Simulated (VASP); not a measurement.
## ZrCu: equation of state with r2SCAN

Crystal: ZrCu.

```xyz
2
Lattice="3.2527 0.0000 0.0000 0.0000 3.2527 0.0000 0.0000 0.0000 3.2527" Properties=species:S:1:pos:R:3 pbc="T T T"
Zr    1.6263    1.6263    1.6263
Cu    0.0000    0.0000    0.0000
```

The cell comes from a database or a generator and needn't be the stable form of this composition.

```
Program                : VASP 6.6.1
Task                   : equation of state
Functional             : r2SCAN
Potentials or basis    : VASP PAW PBE potentials, release 64 (Zr_sv, Cu)
Cutoff                 : 520 eV
k mesh                 : 8 × 8 × 8
Occupations            : fermi-dirac, width 0.05 eV
Spin                   : no spin polarisation
Further INCAR settings : ALGO = Normal; EDIFF = 1e-06; NBANDS = 18
```

| Property | Result |
| --- | --- |
| Equilibrium volume | 17.27 Å³/atom |
| Bulk modulus | 124 GPa |
| Pressure derivative of the bulk modulus | 4.4 |

Energy against volume, from the lowest point:
| volume (Å³/atom) | energy (meV/atom) |
| --- | --- |
| 16.174 | 30.06 |
| 16.518 | 13.54 |
| 16.862 | 3.74 |
| 17.206 | 0.00 |
| 17.550 | 1.75 |
| 17.895 | 8.20 |
| 18.239 | 19.23 |

All runs of the series together: 20 min on 1 thread of AMD EPYC 7571, on a shared host.

Caveat: the PAW data sets were made with another functional, which shifts forces and pressure a little.
